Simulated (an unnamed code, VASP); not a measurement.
**SmS in two plane-wave programs**

Wanted: the spread between two codes on one cell, functional and k mesh. The cell is taken from a series of VASP runs on this material, whose earlier steps may have relaxed, scaled or displaced it; both programs get it as it stands.

Calculated with the unnamed code; plane waves, with VASP 6.6.1 beside it; zone-centre phonons at PBEsol with D3(BJ), DFT+U.

In doubt: a part-filled 4f shell, where there is one, can sit in one of many states, so energies may not be the lowest and differences between runs may mislead; derivatives with an open 4f shell can jump between states, which bears on forces and vibrations.

## (1) Starting point

The structure is cubic, space group Fm-3m (No. 225). The conventional cell has a = 5.785 Å, b = 5.785 Å, c = 5.785 Å, α = 90.00°, β = 90.00°, γ = 90.00°. Nearest to Sm lie 6 S at 2.89 Å. Nearest to S lie 6 Sm at 2.89 Å. Farther neighbours and most contacts between anions are not listed.

## (2) VASP: zone-centre phonons, PBEsol with D3(BJ), DFT+U

Second derivatives magnify differences that forces hide, and they need a tight electronic threshold.

Lines of VASP's logs that name or quote its potential files are left out.

INCAR

```
SYSTEM = SmS
PREC = Accurate
ENCUT = 450
EDIFF = 1E-08
NELM = 150
ISMEAR = 0
SIGMA = 0.05
LREAL = .FALSE.
ALGO = Normal
GGA = PS
IVDW = 12
NBANDS = 21
ISPIN = 2
MAGMOM = 5 0
LDAU = .TRUE.
LDAUTYPE = 2
LDAUL = 3 -1
LDAUU = 6 0
LDAUJ = 0 0
LDAUPRINT = 1
LASPH = .TRUE.
LMAXMIX = 6
AMIX = 0.2
BMIX = 1E-04
AMIX_MAG = 0.8
BMIX_MAG = 1E-04
LORBIT = 11
LWAVE = .FALSE.
LCHARG = .FALSE.
KPAR = 4
IBRION = 6
NFREE = 2
POTIM = 0.015
NSW = 1
ISIF = 2
```

POSCAR

```
SmS
1.0
    0.0000000000      2.8923744132      2.8923744132
    2.8923744132      0.0000000000      2.8923744132
    2.8923744132      2.8923744132      0.0000000000
Sm S
1 1
Direct
    0.5000000000      0.5000000000      0.5000000000
    0.0000000000      0.0000000000      0.0000000000
```

KPOINTS

```
Automatic mesh
0
Gamma
10 10 10
0 0 0
```

The projector-augmented-wave data sets are Sm and S (PBE family, release 64).

Launch:

```sh
mpirun -np 4 vasp_std
```

Numbers of over 12 decimals in the logs are rounded to 6 here.

Output:

```text
[banner, memory and clock lines left out]
running    4 mpi-ranks, on    1 nodes
 distrk:  each k-point on    1 cores,    4 groups
 distr:  one band on    1 cores,    1 groups

 POSCAR found type information on POSCAR SmS
 POSCAR found :  2 types and       2 ions
|                                                                             |
|               ----> ADVICE to this user running VASP <----                  |
|                                                                             |
|     You enforced a specific xc type in the INCAR file but a different       |
|     [... a line on the potential file left out ...]
|     I HOPE YOU KNOW WHAT YOU ARE DOING!                                     |
|                                                                             |

 LDA part: xc-table for (Slater+PW92), standard interpolation
 POSCAR, INCAR and KPOINTS ok, starting setup
 FFT: planning ... GRIDC
 FFT: planning ... GRID_SOFT
 FFT: planning ... GRID
 WAVECAR not read
 entering main loop
       N       E                     dE             d eps       ncg     rms          rms(c)
DAV:   1     0.131956115137E+03    0.13196E+03   -0.73140E+03  5315   0.351E+03
DAV:   2     0.902937085527E+01   -0.12293E+03   -0.11054E+03  5250   0.332E+02
DAV:   3    -0.767160518263E+01   -0.16701E+02   -0.16349E+02  6510   0.102E+02
DAV:   4    -0.984051165611E+01   -0.21689E+01   -0.21127E+01  7471   0.254E+01
DAV:   5    -0.994808283415E+01   -0.10757E+00   -0.10736E+00  6498   0.642E+00    0.321E+01
DAV:   6    -0.152310245619E+02   -0.52829E+01   -0.69015E+00  6568   0.360E+01    0.224E+01
DAV:   7    -0.153027607879E+02   -0.71736E-01   -0.17472E+00  5464   0.257E+01    0.149E+01
DAV:   8    -0.164959438667E+02   -0.11932E+01   -0.46036E+00  7306   0.207E+01    0.109E+01
DAV:   9    -0.169501088860E+02   -0.45417E+00   -0.11969E-01  6945   0.631E+00    0.725E+00
DAV:  10    -0.172176248263E+02   -0.26752E+00   -0.38071E-02  7094   0.315E+00    0.405E+00
DAV:  11    -0.172350875102E+02   -0.17463E-01   -0.54609E-02  6043   0.470E+00    0.200E+00
DAV:  12    -0.172575661129E+02   -0.22479E-01   -0.16117E-02  7103   0.220E+00    0.711E-01
DAV:  13    -0.172644189466E+02   -0.68528E-02   -0.48371E-03  6628   0.137E+00    0.436E-01
DAV:  14    -0.172657041861E+02   -0.12852E-02   -0.54066E-04  6976   0.452E-01    0.282E-01
[...]
DAV:  18    -0.172678737402E+02   -0.82495E-05   -0.34954E-06  7485   0.143E-02    0.325E-02
DAV:  19    -0.172678795362E+02   -0.57960E-05   -0.14985E-06  7062   0.218E-02    0.197E-02
DAV:  20    -0.172678803972E+02   -0.86107E-06   -0.48627E-07  7425   0.116E-02    0.657E-03
DAV:  21    -0.172678801757E+02    0.22148E-06   -0.93121E-08  6836   0.418E-03    0.539E-03
DAV:  22    -0.172678802892E+02   -0.11341E-06   -0.25311E-08  4654   0.291E-03    0.375E-03
DAV:  23    -0.172678803284E+02   -0.39199E-07   -0.10260E-08  3822   0.154E-03    0.175E-03
DAV:  24    -0.172678803622E+02   -0.33872E-07   -0.51401E-09  2947   0.108E-03    0.278E-04
DAV:  25    -0.172678803651E+02   -0.29108E-08   -0.14651E-09  2754   0.737E-04
   1 F= -.18041942E+02 E0= -.18041743E+02  d E =-.398529E-03  mag=     5.9941
[...]
2 F= -.18041480E+02 E0= -.18041279E+02  d E =-.401548E-03  mag=     5.9941
[...]
3 F= -.18041480E+02 E0= -.18041279E+02  d E =-.401556E-03  mag=     5.9941
[...]
4 F= -.18041483E+02 E0= -.18041282E+02  d E =-.401555E-03  mag=     5.9941
 Finite differences progress:
  Degree of freedom:   2/  2
  Displacement:        1/  2
  Total:               3/  4
 bond charge predicted
       N       E                     dE             d eps       ncg     rms          rms(c)
DAV:   1    -0.172626188312E+02    0.48014E-02   -0.61643E-01  8653   0.267E+00    0.254E-01
DAV:   2    -0.172676623993E+02   -0.50436E-02   -0.52596E-02 15057   0.189E+00    0.139E-01
DAV:   3    -0.172675493597E+02    0.11304E-03   -0.75686E-04 11750   0.134E-01    0.102E-01
DAV:   4    -0.172674166822E+02    0.13268E-03   -0.68488E-04 13461   0.147E-01    0.477E-02
DAV:   5    -0.172674223112E+02   -0.56290E-05   -0.12281E-04 12315   0.595E-02    0.375E-02
DAV:   6    -0.172674239061E+02   -0.15949E-05   -0.19355E-05 15819   0.298E-02    0.247E-02
DAV:   7    -0.172674199363E+02    0.39698E-05   -0.12572E-05 13643   0.229E-02    0.831E-03
DAV:   8    -0.172674202588E+02   -0.32249E-06   -0.29497E-06 12287   0.975E-03    0.568E-03
DAV:   9    -0.172674202563E+02    0.24061E-08   -0.40963E-07 15443   0.415E-03    0.388E-03
DAV:  10    -0.172674202671E+02   -0.10709E-07   -0.84546E-08 12180   0.179E-03    0.288E-03
DAV:  11    -0.172674202681E+02   -0.10727E-08   -0.62198E-09  7254   0.102E-03
   5 F= -.18041483E+02 E0= -.18041282E+02  d E =-.401559E-03  mag=     5.9941
 Finite differences progress:
  Degree of freedom:   2/  2
  Displacement:        2/  2
  Total:               4/  4
```

From OUTCAR (step 2):

```text
ion  position               nearest neighbor table
   1  0.500  0.500  0.500-   2 2.89   2 2.89   2 2.89   2 2.89   2 2.89   2 2.89
   2  0.000  0.000  0.000-   1 2.89   1 2.89   1 2.89   1 2.89   1 2.89   1 2.89

  LATTYP: Found a face centered cubic cell.
 ALAT       =     5.7847488264

 Subroutine GETGRP returns: Found 48 space group operations
 (whereof 48 operations were pure point group operations)

The static configuration has the point symmetry O_h .

 Found     47 irreducible k-points:

   k-points           NKPTS =     47   k-points in BZ     NKDIM =     47   number of bands    NBANDS=     21

   dimension x,y,z NGX =    28 NGY =   28 NGZ =   28
   dimension x,y,z NGXF=    56 NGYF=   56 NGZF=   56

   ENCUT  =  450.0 eV  33.07 Ry    5.75 a.u.   7.08  7.08  7.08*2*pi/ulx,y,z

   NELECT =      22.0000    total number of electrons

 k-points in reciprocal lattice and weights: Automatic mesh
   0.00000000  0.00000000  0.00000000       0.001
   0.10000000  0.00000000  0.00000000       0.008
   0.20000000  0.00000000  0.00000000       0.008
   0.30000000  0.00000000  0.00000000       0.008
   0.40000000  0.00000000  0.00000000       0.008
   0.50000000  0.00000000  0.00000000       0.004
   0.10000000  0.10000000  0.00000000       0.006
   0.20000000  0.10000000  0.00000000       0.024
   0.30000000  0.10000000  0.00000000       0.024
[...]
-0.30000000  0.40000000  0.20000000       0.024
  -0.30000000  0.50000000  0.20000000       0.012

 Edisp (eV)   -0.77406

atom =   1  type =  1  l = 3

 onsite density matrix

spin component  1

  0.9534  0.0000 -0.0106  0.0000  0.0000  0.0000 -0.0000
  0.0000  0.0004  0.0000  0.0000  0.0000 -0.0000  0.0000
 -0.0106  0.0000  0.9589  0.0000 -0.0000 -0.0000 -0.0000
  0.0000  0.0000  0.0000  0.9452 -0.0000  0.0000  0.0000
  0.0000  0.0000 -0.0000 -0.0000  0.9589  0.0000  0.0106
  0.0000 -0.0000 -0.0000  0.0000  0.0000  0.9671 -0.0000
 -0.0000  0.0000 -0.0000  0.0000  0.0106 -0.0000  0.9534

spin component  2

  0.0026 -0.0000  0.0012 -0.0000 -0.0000 -0.0000  0.0000
 -0.0000  0.0000 -0.0000 -0.0000 -0.0000 -0.0000  0.0000
  0.0012 -0.0000  0.0020 -0.0000 -0.0000  0.0000 -0.0000
 -0.0000 -0.0000 -0.0000  0.0036  0.0000 -0.0000  0.0000
 -0.0000 -0.0000 -0.0000  0.0000  0.0020  0.0000 -0.0012
 -0.0000 -0.0000  0.0000 -0.0000  0.0000  0.0010 -0.0000
  0.0000  0.0000 -0.0000  0.0000 -0.0012 -0.0000  0.0026

 occupancies and eigenvectors

  o =  0.0000  v =  0.0000  0.0000  0.0000  0.0000  0.0000  0.0000  0.0000  0.0000  1.0000 -0.0000  0.0000  0.0000 -0.0000 -0.0000      0.0000  0.0000  0.0000  0.0000  0.0000  0.0000  0.0000  0.0000  0.0000  0.0000  0.0000  0.0000  0.0000  0.0000
  o =  0.0004  v = -0.0000 -1.0000 -0.0000 -0.0000 -0.0000  0.0000 -0.0000  0.0000  0.0000  0.0000  0.0000  0.0000  0.0000  0.0000      0.0000  0.0000  0.0000  0.0000  0.0000  0.0000  0.0000  0.0000  0.0000  0.0000  0.0000  0.0000  0.0000  0.0000
  o =  0.0010  v =  0.0000  0.0000  0.0000  0.0000  0.0000  0.0000  0.0000  0.0000  0.0000 -0.0000  0.0000 -0.7906 -0.0000 -0.6124      0.0000  0.0000  0.0000  0.0000  0.0000  0.0000  0.0000  0.0000  0.0000  0.0000  0.0000  0.0000  0.0000  0.0000
[...]
7       1.8044      1.00000
      8       1.8044      1.00000
      9       3.4397      1.00000
     10       3.4398      1.00000
     11       3.4398      1.00000
     12       4.4546      0.00000
     13       4.4546      0.00000
     14       4.4548      0.00000
     15       5.8457      0.00000
     16       5.8469      0.00000
    ...

 k-point     2 :       0.1000    0.0000    0.0000
  band No.  band energies     occupation
    ...
     10       3.4190      1.00000
     11       3.4405      1.00000
     12       4.2254      0.97893
     13       4.2820      0.66675
     14       4.2828      0.65805
     15       5.9243      0.00000
     16       6.0669      0.00000
     17       6.0670      0.00000
     18       6.7957      0.00000
     19       7.3089      0.00000
    ...

 k-point     3 :       0.2000    0.0000    0.0000
  band No.  band energies     occupation
    ...
     10       3.3726      1.00000
     11       3.4419      1.00000
     12       3.9594      1.00000
     13       4.0345      1.00000
     14       4.0349      1.00000
     15       6.1009      0.00000
     16       6.6293      0.00000
     17       6.6293      0.00000
     18       7.9588      0.00000
     19       8.4013      0.00000
    ...

 k-point     4 :       0.3000    0.0000    0.0000
  band No.  band energies     occupation
    ...
     10       3.3272      1.00000
     11       3.4437      1.00000
     12       3.8079      1.00000
     13       3.8813      1.00000
     14       3.8814      1.00000
     15       6.5076      0.00000
     16       7.4502      0.00000
     17       7.4502      0.00000
     18       9.0222      0.00000
     19       9.3209      0.00000
    ...

 k-point     5 :       0.4000    0.0000    0.0000
  band No.  band energies     occupation
    ...
     10       3.2975      1.00000
     11       3.4453      1.00000
     12       3.7385      1.00000
     13       3.8073      1.00000
     14       3.8074      1.00000
     15       7.1843      0.00000
     16       8.3851      0.00000
     17       8.3853      0.00000
     18       9.0379      0.00000
     19       9.5218      0.00000
    ...

 k-point     6 :       0.5000    0.0000    0.0000
  band No.  band energies     occupation
    ...
     10       3.2872      1.00000
     11       3.4458      1.00000
     12       3.7194      1.00000
     13       3.7856      1.00000
     14       3.7857      1.00000
     15       7.8563      0.00000
     16       8.4506      0.00000
     17       8.9161      0.00000
     18       8.9162      0.00000
     19       9.5674      0.00000
    ...

 spin component 2
 k-point     1 :       0.0000    0.0000    0.0000
  band No.  band energies     occupation
    ...
      4     -11.9846      1.00000
      5      -8.8126      1.00000
      6       2.2920      1.00000
      7       2.2920      1.00000
      8       2.2921      1.00000
      9       6.4628      0.00000
     10       6.4634      0.00000
     11       6.4634      0.00000
     12       6.7369      0.00000
     13       7.6216      0.00000
    ...

 Edisp (eV)   -0.77406

  Total       0.00619    -0.00035    -0.00035     0.00000     0.00000     0.00000
  in kB       0.20491    -0.01167    -0.01167     0.00000     0.00000     0.00000
  external pressure =        0.06 kB  Pullay stress =        0.00 kB

  energy-cutoff  :      450.00
  volume of cell :       48.39
      direct lattice vectors                 reciprocal lattice vectors
     0.000000000  2.892374413  2.892374413    -0.172868353  0.172868353  0.172868353
     2.892374413  0.000000000  2.892374413     0.172868353 -0.172868353  0.172868353
     2.892374413  2.892374413  0.000000000     0.172868353  0.172868353 -0.172868353

 POSITION                                       TOTAL-FORCE (eV/Angst)
 -----------------------------------------------------------------------------------
      2.89237      2.89237      2.89237        -0.061345      0.000000      0.000000
     -0.01500      0.00000      0.00000         0.061345      0.000000      0.000000
 -----------------------------------------------------------------------------------
    total drift:                               -0.000120     -0.000000     -0.000000

  FREE ENERGIE OF THE ION-ELECTRON SYSTEM (eV)
  ---------------------------------------------------
  free  energy   TOTEN  =       -18.0414828575 eV

  energy  without entropy=      -18.0410812986  energy(sigma->0) =      -18.04128208

 Eigenvectors and eigenvalues of the dynamical matrix
 ----------------------------------------------------

   1 f  =    6.148779 THz    38.633919 2PiTHz  205.101198 cm-1    25.429296 meV
             X         Y         Z           dx          dy          dz
      2.892374  2.892374  2.892374     0.000000    0.419297   -0.000000
      0.000000  0.000000  0.000000     0.000000   -0.907849   -0.000000

   2 f  =    6.148779 THz    38.633919 2PiTHz  205.101198 cm-1    25.429296 meV
             X         Y         Z           dx          dy          dz
      2.892374  2.892374  2.892374     0.000000    0.000000   -0.419297
      0.000000  0.000000  0.000000     0.000000    0.000000    0.907849

   3 f  =    6.148779 THz    38.633919 2PiTHz  205.101198 cm-1    25.429296 meV
             X         Y         Z           dx          dy          dz
      2.892374  2.892374  2.892374     0.419297    0.000000    0.000000
      0.000000  0.000000  0.000000    -0.907849    0.000000    0.000000

   4 f/i=    0.000281 THz     0.001768 2PiTHz    0.009384 cm-1     0.001163 meV
             X         Y         Z           dx          dy          dz
      2.892374  2.892374  2.892374    -0.006118    0.067741    0.905297
      0.000000  0.000000  0.000000    -0.002826    0.031287    0.418119

   5 f/i=    0.000281 THz     0.001768 2PiTHz    0.009384 cm-1     0.001163 meV
             X         Y         Z           dx          dy          dz
      2.892374  2.892374  2.892374    -0.855557    0.302334   -0.028405
      0.000000  0.000000  0.000000    -0.395146    0.139635   -0.013119

   6 f/i=    0.000281 THz     0.001768 2PiTHz    0.009384 cm-1     0.001163 meV
             X         Y         Z           dx          dy          dz
      2.892374  2.892374  2.892374     0.303604    0.853344   -0.061801
      0.000000  0.000000  0.000000     0.140222    0.394124   -0.028543

 ELASTIC MODULI CONTR FROM IONIC RELAXATION (kBar)
 Direction    XX          YY          ZZ          XY          YZ          ZX
 --------------------------------------------------------------------------------
 XX           0.0000      0.0000      0.0000      0.0000      0.0000      0.0000
 YY           0.0000      0.0000      0.0000      0.0000      0.0000      0.0000
 ZZ           0.0000      0.0000      0.0000      0.0000      0.0000      0.0000
 XY           0.0000      0.0000      0.0000      0.0000      0.0000      0.0000
 YZ           0.0000      0.0000      0.0000      0.0000      0.0000      0.0000
 ZX           0.0000      0.0000      0.0000      0.0000      0.0000      0.0000
 --------------------------------------------------------------------------------

 total charge
# of ion       s       p       d       f       tot
--------------------------------------------------
    1        2.023   5.680   0.323   5.742  13.768
    2        1.315   2.443   0.000   0.000   3.758
--------------------------------------------------
tot          3.338   8.123   0.323   5.742  17.526

 magnetization (x)
# of ion       s       p       d       f       tot
--------------------------------------------------
    1       -0.017  -0.087   0.071   5.716   5.684
    2       -0.008  -0.070   0.000   0.000  -0.078
--------------------------------------------------
tot         -0.025  -0.157   0.071   5.716   5.606

[... 5 further parts left out ...]
```

DFT+U on an f shell has many metastable occupations, and no search among them was made.

(Part 1 of 2 ends here.)

[Lines on the potential files, build, host, timing and source positions are cut from VASP's logs without a mark.]

[Logs are printed without paths, hosts, clocks, repeated set-up lines and the standing remarks that a program may print on its own settings, such as how far it seeks lower states.]

[Hosts, paths, dates, database ids (printed as entryN), source tags and the programs' standing remarks are cut or masked in the printed files.]
